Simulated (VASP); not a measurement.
# Sb3Au (Im-3m) in VASP: single point with r2SCAN

Aim: the single point of Sb3Au with r2SCAN.

Everything below comes from runs of VASP 6.6.1. Logs are shortened: lines on timing, memory, paths and dates and some standing lists are left out, and cuts for length are marked.

## Step 1: The crystal as given

Symmetry: Im-3m, No. 229, cubic system. The conventional cell has a = 6.080 Å, b = 6.080 Å, c = 6.080 Å, α = 90.00°, β = 90.00°, γ = 90.00°. Sb (site symmetry 4/mmm) is surrounded by 4 Sb at 3.04 Å and 2 Au at 3.04 Å. Around Au (site symmetry m-3m) lie 6 Sb at 3.04 Å.

## Step 2: Single point, r2SCAN

File POSCAR:

```
Sb3Au
1.0
   -3.0400000000      3.0400000000      3.0400000000
    3.0400000000     -3.0400000000      3.0400000000
    3.0400000000      3.0400000000     -3.0400000000
Sb Au
3 1
Direct
    0.0000000000      0.5000000000      0.5000000000
    0.5000000000      0.0000000000      0.5000000000
    0.5000000000      0.5000000000      0.0000000000
    0.0000000000      0.0000000000      0.0000000000
```

File INCAR.step1:

```
SYSTEM = Sb3Au
PREC = Accurate
ENCUT = 520
ISMEAR = 0
SIGMA = 0.1
LREAL = .FALSE.
LASPH = .TRUE.
NELM = 100
NBANDS = 21
GGA = PE
ALGO = Normal
EDIFF = 1E-4
LWAVE = .TRUE.
LCHARG = .FALSE.
```

File INCAR.step2:

```
SYSTEM = Sb3Au
PREC = Accurate
ENCUT = 520
EDIFF = 1E-6
ISMEAR = 0
SIGMA = 0.1
LREAL = .FALSE.
LASPH = .TRUE.
NELM = 100
ALGO = Normal
ISIF = 2
LWAVE = .FALSE.
LCHARG = .FALSE.
METAGGA = R2SCAN
LMIXTAU = .TRUE.
NBANDS = 21
ISTART = 1
```

File KPOINTS:

```
Automatic mesh
0
G
  10 10 10
  0 0 0
```

Potentials or basis: VASP PAW PBE potentials, release 64 (Sb, Au).

Launch:

```
cat potpaw_PBE.64/Sb/POTCAR potpaw_PBE.64/Au/POTCAR > POTCAR
cp INCAR.step1 INCAR
mpirun -np 1 vasp_std > vasp.out
cp INCAR.step2 INCAR
mpirun -np 1 vasp_std > vasp.out
```

OUTCAR:

```text
SYSTEM = Sb3Au
   PREC = Accurate
   ENCUT = 520
   EDIFF = 1E-6
   ISMEAR = 0
   LREAL = .FALSE.
   LASPH = .TRUE.
   NELM = 100
   ISIF = 2
   METAGGA = R2SCAN
   ISTART = 1

 ion  position               nearest neighbor table
   1  0.000  0.500  0.500-   2 3.04   3 3.04   4 3.04   4 3.04   3 3.04   2 3.04
   2  0.500  0.000  0.500-   1 3.04   3 3.04   4 3.04   3 3.04   4 3.04   1 3.04
   3  0.500  0.500  0.000-   1 3.04   2 3.04   4 3.04   2 3.04   1 3.04   4 3.04
   4  0.000  0.000  0.000-   1 3.04   2 3.04   3 3.04   1 3.04   2 3.04   3 3.04

  LATTYP: Found a body centered cubic cell.
 ALAT       =     6.0800000000

  Lattice vectors:

 A1 = (  -3.0400000000,   3.0400000000,   3.0400000000)
 A2 = (   3.0400000000,  -3.0400000000,   3.0400000000)
 A3 = (   3.0400000000,   3.0400000000,  -3.0400000000)

Analysis of symmetry for initial positions (statically):
=====================================================================
 Subroutine PRICEL returns:
 Original cell was already a primitive cell.

 Routine SETGRP: Setting up the symmetry group for a
 body centered cubic supercell.

 Subroutine GETGRP returns: Found 48 space group operations
 (whereof 48 operations were pure point group operations)
 out of a pool of 48 trial point group operations.

The static configuration has the point symmetry O_h .

Analysis of symmetry for dynamics (positions and initial velocities):
=====================================================================
 Subroutine PRICEL returns:
 Original cell was already a primitive cell.

 Routine SETGRP: Setting up the symmetry group for a
 body centered cubic supercell.

 Subroutine GETGRP returns: Found 48 space group operations
 (whereof 48 operations were pure point group operations)
 out of a pool of 48 trial point group operations.

The dynamic configuration has the point symmetry O_h .

 Subroutine INISYM returns: Found 48 space group operations
 (whereof 48 operations are pure point group operations),
 and found     1 'primitive' translations

----------------------------------------------------------------------------------------

                                     Primitive cell

  volume of cell :     112.3779

  direct lattice vectors                    reciprocal lattice vectors
    -3.040000000  3.040000000  3.040000000     0.000000000  0.164473684  0.164473684
     3.040000000 -3.040000000  3.040000000     0.164473684  0.000000000  0.164473684
     3.040000000  3.040000000 -3.040000000     0.164473684  0.164473684  0.000000000

  length of vectors
     5.265434455  5.265434455  5.265434455     0.232600915  0.232600915  0.232600915

  position of ions in fractional coordinates (direct lattice)
     0.000000000  0.500000000  0.500000000
     0.500000000  0.000000000  0.500000000
     0.500000000  0.500000000  0.000000000
     0.000000000  0.000000000  0.000000000

  ion indices of the primitive-cell ions
   primitive index   ion index
                 1           1
                 2           2
                 3           3
                 4           4

----------------------------------------------------------------------------------------

 KPOINTS: Automatic mesh

Automatic generation of k-mesh.
 Grid dimensions read from file:
 generate k-points for:   10   10   10

 Generating k-lattice:

  Cartesian coordinates                     Fractional coordinates (reciprocal lattice)
     0.000000000  0.016447368  0.016447368     0.100000000  0.000000000  0.000000000
     0.016447368  0.000000000  0.016447368     0.000000000  0.100000000  0.000000000
     0.016447368  0.016447368  0.000000000     0.000000000  0.000000000  0.100000000

  Length of vectors
     0.023260091  0.023260091  0.023260091

  Shift w.r.t. Gamma in fractional coordinates (k-lattice)
     0.000000000  0.000000000  0.000000000

 Subroutine IBZKPT returns following result:
 ===========================================

 Found     47 irreducible k-points:

 Following reciprocal coordinates:
            Coordinates               Weight
  0.000000  0.000000  0.000000      1.000000
  0.100000  0.000000  0.000000     12.000000
  0.200000  0.000000  0.000000     12.000000
  0.300000  0.000000  0.000000     12.000000
  0.400000  0.000000  0.000000     12.000000
  0.500000  0.000000  0.000000      6.000000
[... 16 lines left out ...]
  0.300000  0.300000  0.100000      8.000000
 -0.300000  0.300000  0.100000     24.000000
 [... further k-points ...]
   k-points           NKPTS =     47   k-points in BZ     NKDIM =     47   number of bands    NBANDS=     21
   number of dos      NEDOS =    301   number of ions     NIONS =      4
   total plane-waves  NPLWV =  64000
   dimension x,y,z NGX =    40 NGY =   40 NGZ =   40
   dimension x,y,z NGXF=    80 NGYF=   80 NGZF=   80
   ions per type =               3   1
   NGX,Y,Z   is equivalent  to a cutoff of  12.63, 12.63, 12.63 a.u.
   NGXF,Y,Z  is equivalent  to a cutoff of  25.26, 25.26, 25.26 a.u.
 SYSTEM =  Sb3Au
   PREC   = accura    normal or accurate (medium, high low for compatibility)
   ISTART =      1    job   : 0-new  1-cont  2-samecut
   ICHARG =      0    charge: 1-file 2-atom 10-const
   ISPIN  =      1    spin polarized calculation?
   LNONCOLLINEAR =      F non collinear calculations
   LSORBIT =      F    spin-orbit coupling
   LASPH  =      T    aspherical Exc in radial PAW
   ENCUT  =  520.0 eV  38.22 Ry    6.18 a.u.   9.79  9.79  9.79*2*pi/ulx,y,z
   NELM   =    100;   NELMIN=  2; NELMDL=  0     # of ELM steps
   EDIFF  = 0.1E-05   stopping-criterion for ELM
   LREAL  =      F    real-space projection
   EDIFFG = 0.1E-04   stopping-criterion for IOM
   NSW    =      0    number of steps for IOM
   IBRION =     -1    ionic relax: 0-MD 1-quasi-New 2-CG
   NFREE  =      0    steps in history (QN), initial steepest desc. (CG)
   ISIF   =      2    stress and relaxation
   ISYM   =      2    0-nonsym 1-usesym 2-fastsym
   POTIM  = 0.5000    time-step for ionic-motion
   TEBEG  =    0.0;   TEEND  =   0.0 temperature during run
   PSTRESS=    0.0 pullay stress
   NELECT =      26.0000    total number of electrons
   NUPDOWN=      -1.0000    fix difference up-down
   EMIN   =  10.00;   EMAX   =-10.00  energy-range for DOS
   EFERMI =   0.00;   METHOD = LEGACY
   ISMEAR =     0;   SIGMA  =   0.10  broadening in eV -4-tet -1-fermi 0-gaus
   EFERMI_NEDOS =   21; number of points for ismear=-14 and -15
   IALGO  =     38    algorithm
   IMIX   =      4    mixing-type and parameters
     AMIX     =   0.40;   BMIX     =  1.00
     AMIX_MAG =   1.60;   BMIX_MAG =  1.00
  volume/ion in A,a.u.               =      28.09       189.59
  Fermi-wavevector in a.u.,A,eV,Ry     =   1.005015  1.899202 13.742623  1.010054
  Thomas-Fermi vector in A             =   2.137667
   LORBIT       =      0    0 simple, 1 ext, 2 COOP (PROOUT), +10 PAW based schemes
   METAGGA = R2SCAN    functional components
   LHFCALC =     F    Hartree Fock is set to
   AEXX    =    0.0000 exact exchange contribution
   IVDW    =     0    specifies the selected vdW correction
   LEPSILON=     F    determine dielectric tensor
   LRPA    =     F    only Hartree local field effects (RPA)
 non-spin polarized calculation
 Gauss-broadening in eV      SIGMA  =   0.10
  energy-cutoff  :      520.00
  volume of cell :      112.38
 maximum number of plane-waves:      3044
   NGX = 19   NGY = 19   NGZ = 19

 number of electron      26.0000002 magnetization

 Free energy of the ion-electron system (eV)
  ---------------------------------------------------
  ext. energy  EPLUGINS =         0.00000000
  ---------------------------------------------------
  free energy    TOTEN  =      -127.31752147 eV

  energy without entropy =     -127.30493229  energy(sigma->0) =     -127.31122688

 E-fermi :   6.6057     XC(G=0): -10.4352

 val. band max:        6.5952960820   @ k =   0.3000   0.2000   0.2000
 cond. band min:       6.6135861413   @ k =   0.2000   0.1000   0.0000
 fundamental gap:      0.0182900593
 Fermi energy:         6.6057350180

 k-point     1 :       0.0000    0.0000    0.0000
  band No.  band energies     occupation
      1      -5.7832      2.00000
      2      -1.0237      2.00000
      3      -1.0237      2.00000
      4       2.5533      2.00000
      5       2.5533      2.00000
      6       2.5533      2.00000
[... 13 lines left out ...]
     20      11.9057      0.00000
     21      11.9057      0.00000

 k-point     2 :       0.1000    0.0000    0.0000
  band No.  band energies     occupation
      1      -5.7083      2.00000
      2      -1.2442      2.00000
      3      -1.0703      2.00000
      4       2.3653      2.00000
      5       2.4114      2.00000
      6       2.5637      2.00000
[... 13 lines left out ...]
     20      11.5823      0.00000
     21      12.0381      0.00000

 k-point     3 :       0.2000    0.0000    0.0000
  band No.  band energies     occupation
      1      -5.4870      2.00000
      2      -1.7890      2.00000
      3      -1.1813      2.00000
      4       2.1033      2.00000
      5       2.2533      2.00000
      6       2.4787      2.00000
[... 13 lines left out ...]
     20      12.0365      0.00000
     21      12.4026      0.00000

 k-point     4 :       0.3000    0.0000    0.0000
  band No.  band energies     occupation
      1      -5.1305      2.00000
      2      -2.4719      2.00000
      3      -1.3010      2.00000
      4       1.8871      2.00000
      5       1.9156      2.00000
      6       2.1248      2.00000
[... 13 lines left out ...]
     20      12.8827      0.00000
     21      13.3170      0.00000

 k-point     5 :       0.4000    0.0000    0.0000
  band No.  band energies     occupation
      1      -4.6735      2.00000
      2      -3.1558      2.00000
      3      -1.3870      2.00000
      4       1.5793      2.00000
      5       1.7473      2.00000
      6       1.8947      2.00000
[... 13 lines left out ...]
     20      13.0947      0.00000
     21      13.2197      0.00000

 k-point     6 :       0.5000    0.0000    0.0000
  band No.  band energies     occupation
      1      -4.3371      2.00000
      2      -3.5725      2.00000
      3      -1.4177      2.00000
      4       1.4546      2.00000
      5       1.6991      2.00000
      6       1.8157      2.00000
[... 13 lines left out ...]
     20      12.5434      0.00000
     21      13.2366      0.00000

 k-point     7 :       0.1000    0.1000    0.0000
  band No.  band energies     occupation
      1      -5.5602      2.00000
      2      -1.6021      2.00000
      3      -1.1758      2.00000
      4       2.2281      2.00000
      5       2.2744      2.00000
      6       2.5705      2.00000
[... 13 lines left out ...]
     20      11.7874      0.00000
     21      12.0056      0.00000
[... 291 lines left out ...]
      1      -4.5752      2.00000
      2      -2.7865      2.00000
      3      -2.2557      2.00000
      4       1.5952      2.00000
      5       2.0066      2.00000
      6       2.0084      2.00000
[... 13 lines left out ...]
     20      12.9536      0.00000
     21      13.8103      0.00000

 k-point    21 :       0.3000    0.2000    0.1000
  band No.  band energies     occupation
      1      -4.1004      2.00000
      2      -3.3204      2.00000
      3      -2.4072      2.00000
      4       1.3403      2.00000
      5       1.8573      2.00000
      6       2.0091      2.00000
[... 13 lines left out ...]
     20      11.9877      0.00000
     21      13.2701      0.00000

 k-point    22 :      -0.2000    0.2000    0.1000
  band No.  band energies     occupation
      1      -5.4173      2.00000
      2      -2.0413      2.00000
      3      -0.9979      2.00000
      4       2.0467      2.00000
      5       2.0516      2.00000
      6       2.2370      2.00000
[... 13 lines left out ...]
     20      12.3676      0.00000
     21      12.5707      0.00000

 k-point    23 :       0.3000    0.3000    0.1000
  band No.  band energies     occupation
      1      -3.6581      2.00000
      2      -3.6581      2.00000
      3      -2.6128      2.00000
      4       1.2606      2.00000
      5       1.8723      2.00000
      6       1.8723      2.00000
[... 13 lines left out ...]
     20      11.5673      0.00000
     21      12.5093      0.00000

 k-point    24 :      -0.3000    0.3000    0.1000
  band No.  band energies     occupation
      1      -5.0685      2.00000
      2      -2.6121      2.00000
      3      -1.1874      2.00000
      4       1.7608      2.00000
      5       1.8561      2.00000
      6       2.2127      2.00000
[... 13 lines left out ...]
     20      13.1027      0.00000
     21      13.4118      0.00000

 [... further k-points ...]
[... 5 lines left out ...]
  --------------------------------------------------------------------------------------
  -------------------------------------------------------------------------------------
  Total       -3.4729954     -3.4729954     -3.4729954      0.0000000     -0.0000000      0.0000000
  in kB      -49.5146879    -49.5146879    -49.5146879      0.0000000     -0.0000000      0.0000000
  external PRESSURE =     -49.5146879 kB  Pullay stress =       0.0000000 kB

 VOLUME and BASIS-vectors are now :
 -----------------------------------------------------------------------------
  energy-cutoff  :      520.00
  volume of cell :      112.38
      direct lattice vectors                 reciprocal lattice vectors
    -3.040000000  3.040000000  3.040000000     0.000000000  0.164473684  0.164473684
     3.040000000 -3.040000000  3.040000000     0.164473684  0.000000000  0.164473684
     3.040000000  3.040000000 -3.040000000     0.164473684  0.164473684  0.000000000

 POSITION                                       TOTAL-FORCE (eV/Angst)
 -----------------------------------------------------------------------------------
      3.04000      0.00000      0.00000         0.000000     -0.000000      0.000000
      0.00000      3.04000      0.00000         0.000000     -0.000000      0.000000
      0.00000      0.00000      3.04000        -0.000000     -0.000000     -0.000000
      0.00000      0.00000      0.00000        -0.000000      0.000000     -0.000000
 -----------------------------------------------------------------------------------
    total drift:                               -0.000000      0.000000      0.000000

  FREE ENERGIE OF THE ION-ELECTRON SYSTEM (eV)
  ---------------------------------------------------
  free  energy   TOTEN  =      -127.3175214696 eV

  energy  without entropy=     -127.3049322907  energy(sigma->0) =     -127.31122688
```

Wall time 2.2 min (1 thread of Intel Xeon 6975P-C (Granite Rapids), shared host); peak memory 0.32 GiB.

What came out:

```
Free energy            : -127.3175 eV
Pressure               : -5.0 GPa
Band gap on the k mesh : none (metal or under the smearing width)
```

Caveat: the PAW data sets were made with another functional, which shifts forces and pressure a little.
